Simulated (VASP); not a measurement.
# CeO2 (I4/mmm) in VASP: single point with PBEsol

Aim: the single point of CeO2 with PBEsol.

Everything below comes from runs of VASP 6.6.1. Logs are shortened: lines on timing, memory, paths and dates and some standing lists are left out, and cuts for length are marked.

**1. The cell of the first run**

The structure is tetragonal, space group I4/mmm (No. 139). The conventional cell has a = 3.817 Å, b = 3.817 Å, c = 5.426 Å, α = 90.00°, β = 90.00°, γ = 90.00°. Around Ce (site symmetry 4/mmm) lie 8 O at 2.34 Å. O (site symmetry -4m2) has 4 Ce at 2.34 Å as nearest neighbours.

**2. Single point, PBEsol (strain zz of +0.005)**

INCAR

```
PREC     = Accurate       # precision mode
ENCUT    = 520            # plane-wave cutoff, eV
EDIFF    = 1E-7           # SCF threshold, eV
ISMEAR   = 0              # smearing method
SIGMA    = 0.01           # smearing width, eV
LREAL    = False          # projectors in reciprocal space
LASPH    = True           # aspherical terms in the spheres
NELM     = 100            # most SCF steps
ALGO     = Normal         # electronic algorithm
ISIF     = 2              # what is computed and relaxed
LWAVE    = False          # write WAVECAR
LCHARG   = False          # write CHGCAR
GGA      = PS             # functional
NBANDS   = 19             # bands
```

KPOINTS

```
Automatic mesh
0
Gamma
  6 6 6
```

POSCAR

```
CeO2
1.0
    0.0000000000      2.6992711128      2.7127674684
    2.6992711128      0.0000000000      2.7127674684
    2.6992711128      2.6992711128      0.0000000000
Ce O
1 2
Direct
    0.0000000000      0.0000000000      0.0000000000
    0.2500000000      0.2500000000      0.2500000000
    0.7500000000      0.7500000000      0.7500000000
```

Potentials or basis: VASP PAW PBE potentials, release 64 (Ce, O).

On the command line:

```console
$ cat potpaw_PBE.64/Ce/POTCAR potpaw_PBE.64/O/POTCAR > POTCAR
$ mpirun -np 1 vasp_std > vasp.out
```

OUTCAR:

```text
PREC = Accurate
   ENCUT = 520
   EDIFF = 1E-7
   ISMEAR = 0
   LREAL = False
   LASPH = True
   NELM = 100
   ISIF = 2
   GGA = PS

 ion  position               nearest neighbor table
   1  0.000  0.000  0.000-   3 2.34   3 2.34   3 2.34   2 2.34   3 2.34   2 2.34   2 2.34   2 2.34

   2  0.250  0.250  0.250-   1 2.34   1 2.34   1 2.34   1 2.34
   3  0.750  0.750  0.750-   1 2.34   1 2.34   1 2.34   1 2.34

  LATTYP: Found a body centered tetragonal cell.
 ALAT       =     3.8173458162
 C/A-ratio  =     1.4212846302

  Lattice vectors:

 A1 = (  -2.6992711128,   0.0000000000,   2.7127674684)
 A2 = (   2.6992711128,   0.0000000000,   2.7127674684)
 A3 = (   0.0000000000,   2.6992711128,  -2.7127674684)

Analysis of symmetry for initial positions (statically):
=====================================================================
 Subroutine PRICEL returns:
 Original cell was already a primitive cell.

 Routine SETGRP: Setting up the symmetry group for a
 body centered tetragonal supercell.

 Subroutine GETGRP returns: Found 16 space group operations
 (whereof 16 operations were pure point group operations)
 out of a pool of 16 trial point group operations.

The static configuration has the point symmetry D_4h.

Analysis of symmetry for dynamics (positions and initial velocities):
=====================================================================
 Subroutine PRICEL returns:
 Original cell was already a primitive cell.

 Routine SETGRP: Setting up the symmetry group for a
 body centered tetragonal supercell.

 Subroutine GETGRP returns: Found 16 space group operations
 (whereof 16 operations were pure point group operations)
 out of a pool of 16 trial point group operations.

The dynamic configuration has the point symmetry D_4h.

 Subroutine INISYM returns: Found 16 space group operations
 (whereof 16 operations are pure point group operations),
 and found     1 'primitive' translations

----------------------------------------------------------------------------------------

                                     Primitive cell

  volume of cell :      39.5308

  direct lattice vectors                    reciprocal lattice vectors
     0.000000000  2.699271113  2.712767468    -0.185235191  0.185235191  0.184313623
     2.699271113  0.000000000  2.712767468     0.185235191 -0.185235191  0.184313623
     2.699271113  2.699271113  0.000000000     0.185235191  0.185235191 -0.184313623

  length of vectors
     3.826901080  3.826901080  3.817345816     0.320305578  0.320305578  0.320305578

[... 78 lines left out ...]
   LSORBIT =      F    spin-orbit coupling
   LASPH  =      T    aspherical Exc in radial PAW
   ENCUT  =  520.0 eV  38.22 Ry    6.18 a.u.   7.12  7.12  7.10*2*pi/ulx,y,z
   NELM   =    100;   NELMIN=  2; NELMDL= -5     # of ELM steps
   EDIFF  = 0.1E-06   stopping-criterion for ELM
   LREAL  =      F    real-space projection
   EDIFFG = 0.1E-05   stopping-criterion for IOM
   NSW    =      0    number of steps for IOM
   IBRION =     -1    ionic relax: 0-MD 1-quasi-New 2-CG
   NFREE  =      0    steps in history (QN), initial steepest desc. (CG)
   ISIF   =      2    stress and relaxation
   ISYM   =      2    0-nonsym 1-usesym 2-fastsym
   POTIM  = 0.5000    time-step for ionic-motion
   TEBEG  =    0.0;   TEEND  =   0.0 temperature during run
   PSTRESS=    0.0 pullay stress
   NELECT =      24.0000    total number of electrons
   NUPDOWN=      -1.0000    fix difference up-down
   EMIN   =  10.00;   EMAX   =-10.00  energy-range for DOS
   EFERMI =   0.00;   METHOD = LEGACY
   ISMEAR =     0;   SIGMA  =   0.01  broadening in eV -4-tet -1-fermi 0-gaus
   EFERMI_NEDOS =   21; number of points for ismear=-14 and -15
   IALGO  =     38    algorithm
   IMIX   =      4    mixing-type and parameters
     AMIX     =   0.40;   BMIX     =  1.00
     AMIX_MAG =   1.60;   BMIX_MAG =  1.00
  volume/ion in A,a.u.               =      13.18        88.92
  Fermi-wavevector in a.u.,A,eV,Ry     =   1.386224  2.619583 26.145183  1.921617
  Thomas-Fermi vector in A             =   2.510560
   LORBIT       =      0    0 simple, 1 ext, 2 COOP (PROOUT), +10 PAW based schemes
   GGA     = PS    functional components
   LHFCALC =     F    Hartree Fock is set to
   AEXX    =    0.0000 exact exchange contribution
   IVDW    =     0    specifies the selected vdW correction
   LEPSILON=     F    determine dielectric tensor
   LRPA    =     F    only Hartree local field effects (RPA)
 non-spin polarized calculation
 Gauss-broadening in eV      SIGMA  =   0.01
  energy-cutoff  :      520.00
  volume of cell :       39.53
 maximum number of plane-waves:      1073
   NGX = 15   NGY = 15   NGZ = 15

 number of electron      23.9999995 magnetization

 Free energy of the ion-electron system (eV)
  ---------------------------------------------------
  ext. energy  EPLUGINS =         0.00000000
  ---------------------------------------------------
  free energy    TOTEN  =       -27.54371582 eV

  energy without entropy =      -27.54371582  energy(sigma->0) =      -27.54371582

 E-fermi :   5.2019     XC(G=0): -11.6057

 val. band max:        5.1292897133   @ k =   0.5000   0.1667   0.3333
 cond. band min:       7.1886605824   @ k =   0.5000   0.0000   0.0000
 fundamental gap:      2.0593708692
 Fermi energy:         5.2019436811

 k-point     1 :       0.0000    0.0000    0.0000
  band No.  band energies     occupation
      1     -27.1787      2.00000
      2     -11.0345      2.00000
      3     -10.0578      2.00000
      4      -9.3223      2.00000
      5      -9.3174      2.00000
      6      -9.3174      2.00000
[... 505 lines left out ...]
      6      -6.5749      2.00000
[... 11 lines left out ...]
     18       7.8185      0.00000
     19       8.3362      0.00000

 [... further k-points ...]
[... 5 lines left out ...]
  --------------------------------------------------------------------------------------
  -------------------------------------------------------------------------------------
  Total       -0.1528968     -0.1528968     -0.4562443      0.0000000     -0.0000000      0.0000000
  in kB       -6.1968838     -6.1968838    -18.4915137      0.0000000     -0.0000000      0.0000000
  external PRESSURE =     -10.2950938 kB  Pullay stress =       0.0000000 kB

 VOLUME and BASIS-vectors are now :
 -----------------------------------------------------------------------------
  energy-cutoff  :      520.00
  volume of cell :       39.53
      direct lattice vectors                 reciprocal lattice vectors
     0.000000000  2.699271113  2.712767468    -0.185235191  0.185235191  0.184313623
     2.699271113  0.000000000  2.712767468     0.185235191 -0.185235191  0.184313623
     2.699271113  2.699271113  0.000000000     0.185235191  0.185235191 -0.184313623

 POSITION                                       TOTAL-FORCE (eV/Angst)
 -----------------------------------------------------------------------------------
      0.00000      0.00000      0.00000        -0.000000      0.000000      0.000000
      1.34964      1.34964      1.35638        -0.000000     -0.000000      0.000000
      4.04891      4.04891      4.06915         0.000000      0.000000     -0.000000
 -----------------------------------------------------------------------------------
    total drift:                                0.000000      0.000000      0.000000

  FREE ENERGIE OF THE ION-ELECTRON SYSTEM (eV)
  ---------------------------------------------------
  free  energy   TOTEN  =       -27.5437158246 eV

  energy  without entropy=      -27.5437158246  energy(sigma->0) =      -27.54371582
```

stdout:

```text
POSCAR found type information on POSCAR CeO
 POSCAR found :  2 types and       3 ions
 scaLAPACK will be used
 -----------------------------------------------------------------------------
|                                                                             |
|                                                                             |
|     You enforced a specific xc type in the INCAR file but a different       |
|     I HOPE YOU KNOW WHAT YOU ARE DOING!                                     |
|                                                                             |
 -----------------------------------------------------------------------------

 LDA part: xc-table for (Slater+PW92), standard interpolation
 POSCAR, INCAR and KPOINTS ok, starting setup
 FFT: planning ... GRIDC
 FFT: planning ... GRID_SOFT
 FFT: planning ... GRID
 WAVECAR not read
 entering main loop
```

Run time: 26 s. Hardware: 1 thread of AMD EPYC 9R45 (Zen 5), shared host; peak memory 0.15 GiB.

What came out:

- Free energy: -27.5437 eV
- Pressure: -1.0 GPa
- Band gap on the k mesh: 2.06 eV, indirect (least direct gap 2.15 eV)

Caveat: the PAW data sets were made with another functional, which shifts forces and pressure a little; spin-orbit coupling is left out, which moves the levels of the heavy elements; without U or exact exchange the f levels are misplaced, which can shift volumes. A k mesh can miss the band edges.
